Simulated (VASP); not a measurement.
# LiRh (P-6m2) in VASP: notebook

The runs below take LiRh through relaxation of shape and atoms at fixed volume, single point, with PBEsol.

Everything below comes from runs of VASP 6.6.1. Logs are shortened: lines on timing, memory, paths and dates and some standing lists are left out, and cuts for length are marked.

## Step 1: The cell of the first run

It takes space group P-6m2 (No. 187, hexagonal). Conventional cell: a = 2.694 Å, b = 2.694 Å, c = 4.520 Å, α = 90.00°, β = 90.00°, γ = 120.00°. Within 3.6 Å of Li (site symmetry -6m2) lie 6 Li at 2.69 Å and 6 Rh at 2.74 Å. Rh (site symmetry -6m2) has 6 Rh at 2.69 Å and 6 Li at 2.74 Å within 3.6 Å.

## Step 2: Relaxation of shape and atoms at fixed volume, PBEsol (14.21 Å³/atom)

The input, INCAR:

```
SYSTEM = LiRh
ALGO = Normal ; EDIFF = 1E-6
EDIFFG = -0.01 ; ENCUT = 600
GGA = PS ; IBRION = 2
ISIF = 4 ; ISMEAR = 0
LASPH = .True. ; LCHARG = .False.
LREAL = .False. ; LWAVE = .False.
NELM = 80 ; NSW = 50
PREC = Accurate ; SIGMA = 0.1
```

The input, KPOINTS:

```
k-points
0
Gamma
  18 18 10
  0 0 0
```

The input, POSCAR:

```
LiRh
1.0
    2.6940803447      0.0000000000      0.0000000000
   -1.3470401724      2.3331420184      0.0000000000
    0.0000000000      0.0000000000      4.5199542117
Li Rh
1 1
Direct
    0.0000000000      0.0000000000      0.5000000000
    0.6666666667      0.3333333333      0.0000000000
```

Potentials or basis: VASP PAW PBE potentials, release 64 (Li_sv, Rh_pv).

The run is started by

```console
cat potpaw_PBE.64/Li_sv/POTCAR potpaw_PBE.64/Rh_pv/POTCAR > POTCAR
mpirun -np 1 vasp_std > vasp.out
```

OUTCAR:

```text
SYSTEM = LiRh
   EDIFF = 1E-6
   EDIFFG = -0.01
   ENCUT = 600
   GGA = PS
   IBRION = 2
   ISIF = 4
   ISMEAR = 0
   LASPH = .True.
   LREAL = .False.
   NELM = 80
   NSW = 50
   PREC = Accurate

 ion  position               nearest neighbor table
   1  0.000  0.000  0.500-   2 2.74   2 2.74   2 2.74   2 2.74   2 2.74   2 2.74
   2  0.667  0.333  0.000-   1 2.74   1 2.74   1 2.74   1 2.74   1 2.74   1 2.74

  LATTYP: Found a hexagonal cell.
 ALAT       =     2.6940803447
 C/A-ratio  =     1.6777354917

  Lattice vectors:

 A1 = (   2.6940803447,   0.0000000000,   0.0000000000)
 A2 = (  -1.3470401724,   2.3331420184,   0.0000000000)
 A3 = (   0.0000000000,   0.0000000000,   4.5199542117)

Analysis of symmetry for initial positions (statically):
=====================================================================
 Subroutine PRICEL returns:
 Original cell was already a primitive cell.

 Routine SETGRP: Setting up the symmetry group for a
 hexagonal supercell.

 Subroutine GETGRP returns: Found 12 space group operations
 (whereof 12 operations were pure point group operations)
 out of a pool of 24 trial point group operations.

The static configuration has the point symmetry D_3h.

Analysis of symmetry for dynamics (positions and initial velocities):
=====================================================================
 Subroutine PRICEL returns:
 Original cell was already a primitive cell.

 Routine SETGRP: Setting up the symmetry group for a
 hexagonal supercell.

 Subroutine GETGRP returns: Found 12 space group operations
 (whereof 12 operations were pure point group operations)
 out of a pool of 24 trial point group operations.

The dynamic configuration has the point symmetry D_3h.

 Subroutine INISYM returns: Found 12 space group operations
 (whereof 12 operations are pure point group operations),
 and found     1 'primitive' translations

----------------------------------------------------------------------------------------

                                     Primitive cell

  volume of cell :      28.4109

  direct lattice vectors                    reciprocal lattice vectors
     2.694080345  0.000000000  0.000000000     0.371184179  0.214303285  0.000000000
    -1.347040172  2.333142018  0.000000000     0.000000000  0.428606571  0.000000000
     0.000000000  0.000000000  4.519954212     0.000000000  0.000000000  0.221241179

  length of vectors
     2.694080345  2.694080345  4.519954212     0.428606571  0.428606571  0.221241179

  position of ions in fractional coordinates (direct lattice)
     0.000000000  0.000000000  0.500000000
     0.666666667  0.333333333  0.000000000

  ion indices of the primitive-cell ions
   primitive index   ion index
                 1           1
                 2           2

----------------------------------------------------------------------------------------

 KPOINTS: k-points

Automatic generation of k-mesh.
 Grid dimensions read from file:
 generate k-points for:   18   18   10

 Generating k-lattice:

  Cartesian coordinates                     Fractional coordinates (reciprocal lattice)
     0.020621343  0.011905738  0.000000000     0.055555556  0.000000000  0.000000000
     0.000000000  0.023811476  0.000000000     0.000000000  0.055555556  0.000000000
     0.000000000  0.000000000  0.022124118     0.000000000  0.000000000  0.100000000

  Length of vectors
     0.023811476  0.023811476  0.022124118

  Shift w.r.t. Gamma in fractional coordinates (k-lattice)
     0.000000000  0.000000000  0.000000000

 Subroutine IBZKPT returns following result:
 ===========================================

 Found    222 irreducible k-points:

 Following reciprocal coordinates:
            Coordinates               Weight
  0.000000  0.000000  0.000000      1.000000
  0.055556 -0.000000  0.000000      6.000000
  0.111111 -0.000000  0.000000      6.000000
  0.166667 -0.000000  0.000000      6.000000
  0.222222  0.000000  0.000000      6.000000
  0.277778 -0.000000  0.000000      6.000000
[... 16 lines left out ...]
  0.333333  0.111111  0.000000     12.000000
  0.388889  0.111111  0.000000     12.000000
 [... further k-points ...]
   k-points           NKPTS =    222   k-points in BZ     NKDIM =    222   number of bands    NBANDS=     13
   number of dos      NEDOS =    301   number of ions     NIONS =      2
   total plane-waves  NPLWV =  20736
   dimension x,y,z NGX =    24 NGY =   24 NGZ =   36
   dimension x,y,z NGXF=    48 NGYF=   48 NGZF=   72
   ions per type =               1   1
   NGX,Y,Z   is equivalent  to a cutoff of  14.81, 14.81, 13.24 a.u.
   NGXF,Y,Z  is equivalent  to a cutoff of  29.62, 29.62, 26.48 a.u.
 SYSTEM =  LiRh
   PREC   = accura    normal or accurate (medium, high low for compatibility)
   ISTART =      0    job   : 0-new  1-cont  2-samecut
   ICHARG =      2    charge: 1-file 2-atom 10-const
   ISPIN  =      1    spin polarized calculation?
   LNONCOLLINEAR =      F non collinear calculations
   LSORBIT =      F    spin-orbit coupling
   LASPH  =      T    aspherical Exc in radial PAW
   ENCUT  =  600.0 eV  44.10 Ry    6.64 a.u.   5.38  5.38  9.03*2*pi/ulx,y,z
   NELM   =     80;   NELMIN=  2; NELMDL= -5     # of ELM steps
   EDIFF  = 0.1E-05   stopping-criterion for ELM
   LREAL  =      F    real-space projection
   EDIFFG = -.1E-01   stopping-criterion for IOM
   NSW    =     50    number of steps for IOM
   IBRION =      2    ionic relax: 0-MD 1-quasi-New 2-CG
   NFREE  =      1    steps in history (QN), initial steepest desc. (CG)
   ISIF   =      4    stress and relaxation
   ISYM   =      2    0-nonsym 1-usesym 2-fastsym
   POTIM  = 0.5000    time-step for ionic-motion
   TEBEG  =    0.0;   TEEND  =   0.0 temperature during run
   PSTRESS=    0.0 pullay stress
   NELECT =      18.0000    total number of electrons
   NUPDOWN=      -1.0000    fix difference up-down
   EMIN   =  10.00;   EMAX   =-10.00  energy-range for DOS
   EFERMI =   0.00;   METHOD = LEGACY
   ISMEAR =     0;   SIGMA  =   0.10  broadening in eV -4-tet -1-fermi 0-gaus
   EFERMI_NEDOS =   21; number of points for ismear=-14 and -15
   IALGO  =     38    algorithm
   IMIX   =      4    mixing-type and parameters
     AMIX     =   0.40;   BMIX     =  1.00
     AMIX_MAG =   1.60;   BMIX_MAG =  1.00
  volume/ion in A,a.u.               =      14.21        95.86
  Fermi-wavevector in a.u.,A,eV,Ry     =   1.406060  2.657067 26.898769  1.977004
  Thomas-Fermi vector in A             =   2.528458
   LORBIT       =      0    0 simple, 1 ext, 2 COOP (PROOUT), +10 PAW based schemes
   GGA     = PS    functional components
   LHFCALC =     F    Hartree Fock is set to
   AEXX    =    0.0000 exact exchange contribution
   IVDW    =     0    specifies the selected vdW correction
   LEPSILON=     F    determine dielectric tensor
   LRPA    =     F    only Hartree local field effects (RPA)
 conjugate gradient relaxation of ions
 non-spin polarized calculation
 Gauss-broadening in eV      SIGMA  =   0.10
  energy-cutoff  :      600.00
  volume of cell :       28.41
 maximum number of plane-waves:       978
 NGX is ok and might be reduce to    24
   NGX = 11   NGY = 11   NGZ = 19

--------------------------------------- Ionic step        1  -------------------------------------------

 number of electron      17.9999998 magnetization

 Free energy of the ion-electron system (eV)
  ---------------------------------------------------
  ext. energy  EPLUGINS =         0.00000000
  ---------------------------------------------------
  free energy    TOTEN  =       -10.30434574 eV

  energy without entropy =      -10.29743420  energy(sigma->0) =      -10.30088997

------------------------ aborting loop because EDIFF is reached ----------------------------------------

  FORCE on cell =-STRESS in cart. coord.  units (eV):
  Direction    XX          YY          ZZ          XY          YZ          ZX
  --------------------------------------------------------------------------------------
  -------------------------------------------------------------------------------------
  Total       -1.7963550     -1.7963550     -1.4107978      0.0000000      0.0000000     -0.0000000
  in kB     -101.3017625   -101.3017625    -79.5590514      0.0000000      0.0000000     -0.0000000
  external PRESSURE =     -94.0541921 kB  Pullay stress =       0.0000000 kB
[... 57 lines left out ...]
  energy  without entropy=      -10.2989649786  energy(sigma->0) =      -10.30236980

--------------------------------------- Ionic step        3  -------------------------------------------

 number of electron      17.9999999 magnetization

 Free energy of the ion-electron system (eV)
  ---------------------------------------------------
  ext. energy  EPLUGINS =         0.00000000
  ---------------------------------------------------
  free energy    TOTEN  =       -10.30582888 eV

  energy without entropy =      -10.29904068  energy(sigma->0) =      -10.30243478

 E-fermi :   5.8188     XC(G=0): -11.0245

 val. band max:        5.8156248495   @ k =   0.1111   0.1111   0.0000
 cond. band min:       5.8224936962   @ k =   0.1667   0.0556   0.1000
 fundamental gap:      0.0068688466
 Fermi energy:         5.8188006325

 k-point     1 :       0.0000    0.0000    0.0000
  band No.  band energies     occupation
      1     -39.8108      2.00000
      2     -39.8108      2.00000
      3     -39.7758      2.00000
      4     -38.9677      2.00000
      5       0.0550      2.00000
      6       2.3832      2.00000
      7       3.8449      2.00000
      8       3.8449      2.00000
      9       6.0904      0.00012
     10       6.0904      0.00012
     11       6.2708      0.00000
     12      12.3145      0.00000
     13      23.3343      0.00000
[... 353 lines left out ...]
 k-point    24 :       0.3889    0.1111    0.0000
  band No.  band energies     occupation
      1     -40.3453      2.00000
      2     -39.9860      2.00000
      3     -39.6950      2.00000
      4     -38.9117      2.00000
      5       1.6266      2.00000
      6       2.6572      2.00000
      7       4.0590      2.00000
      8       5.1090      2.00000
      9       5.6273      1.99325
     10       8.2292      0.00000
     11      10.9757      0.00000
     12      13.5115      0.00000
     13      14.7747      0.00000

 [... further k-points ...]

------------------------ aborting loop because EDIFF is reached ----------------------------------------

  FORCE on cell =-STRESS in cart. coord.  units (eV):
  Direction    XX          YY          ZZ          XY          YZ          ZX
  --------------------------------------------------------------------------------------
  -------------------------------------------------------------------------------------
  Total       -1.6018351     -1.6018351     -1.5851492      0.0000000      0.0000000      0.0000000
  in kB      -90.3322114    -90.3322114    -89.3912441      0.0000000      0.0000000      0.0000000
  external PRESSURE =     -90.0185557 kB  Pullay stress =       0.0000000 kB
[... 17 lines left out ...]
  FREE ENERGIE OF THE ION-ELECTRON SYSTEM (eV)
  ---------------------------------------------------
  free  energy   TOTEN  =       -10.3058288838 eV

  energy  without entropy=      -10.2990406804  energy(sigma->0) =      -10.30243478

 reached required accuracy - stopping structural energy minimisation
```

It took 48 s on 1 thread of Intel Xeon 6975P-C (Granite Rapids), shared host; peak memory 0.24 GiB.

What came out:

```yaml
Free_energy: -10.3058 eV
Energy_gained_by_relaxing: 0.7 meV/atom
Ionic_steps: 3
Pressure_after_relaxing: -9.0 GPa
Band_gap_on_the_k_mesh: zero (bands 9 and 10 overlap by 1.65 eV)
```

Stress tensor (GPa, compression positive):
```
-9.03  0.00  0.00
 0.00 -9.03  0.00
 0.00  0.00 -8.94
```

Step by step:
| step | energy change (eV) | largest force (eV/Å) | pressure (GPa) | volume (Å³) |
| --- | --- | --- | --- | --- |
| 1 | 0.0000 | 0.0000 | -9.41 | 28.41 |
| 2 | -0.0014 | 0.0000 | -9.07 | 28.41 |
| 3 | -0.0015 | 0.0000 | -9.00 | 28.41 |

Final structure:
```
Li Rh
1.0
     2.68400    0.00000    0.00000
    -1.34200    2.32441    0.00000
     0.00000    0.00000    4.55397
Li Rh
1 1
Direct
  0.00000 0.00000 0.50000
  0.66667 0.33333 0.00000
```

Caveat: the cutoff is under 1.25 times the usual one of these potentials, so pressure, stress and relaxed cells hold a basis-set (Pulay) error; the PAW data sets were made with another functional, which shifts forces and pressure a little.

[end of part 1 of 2]
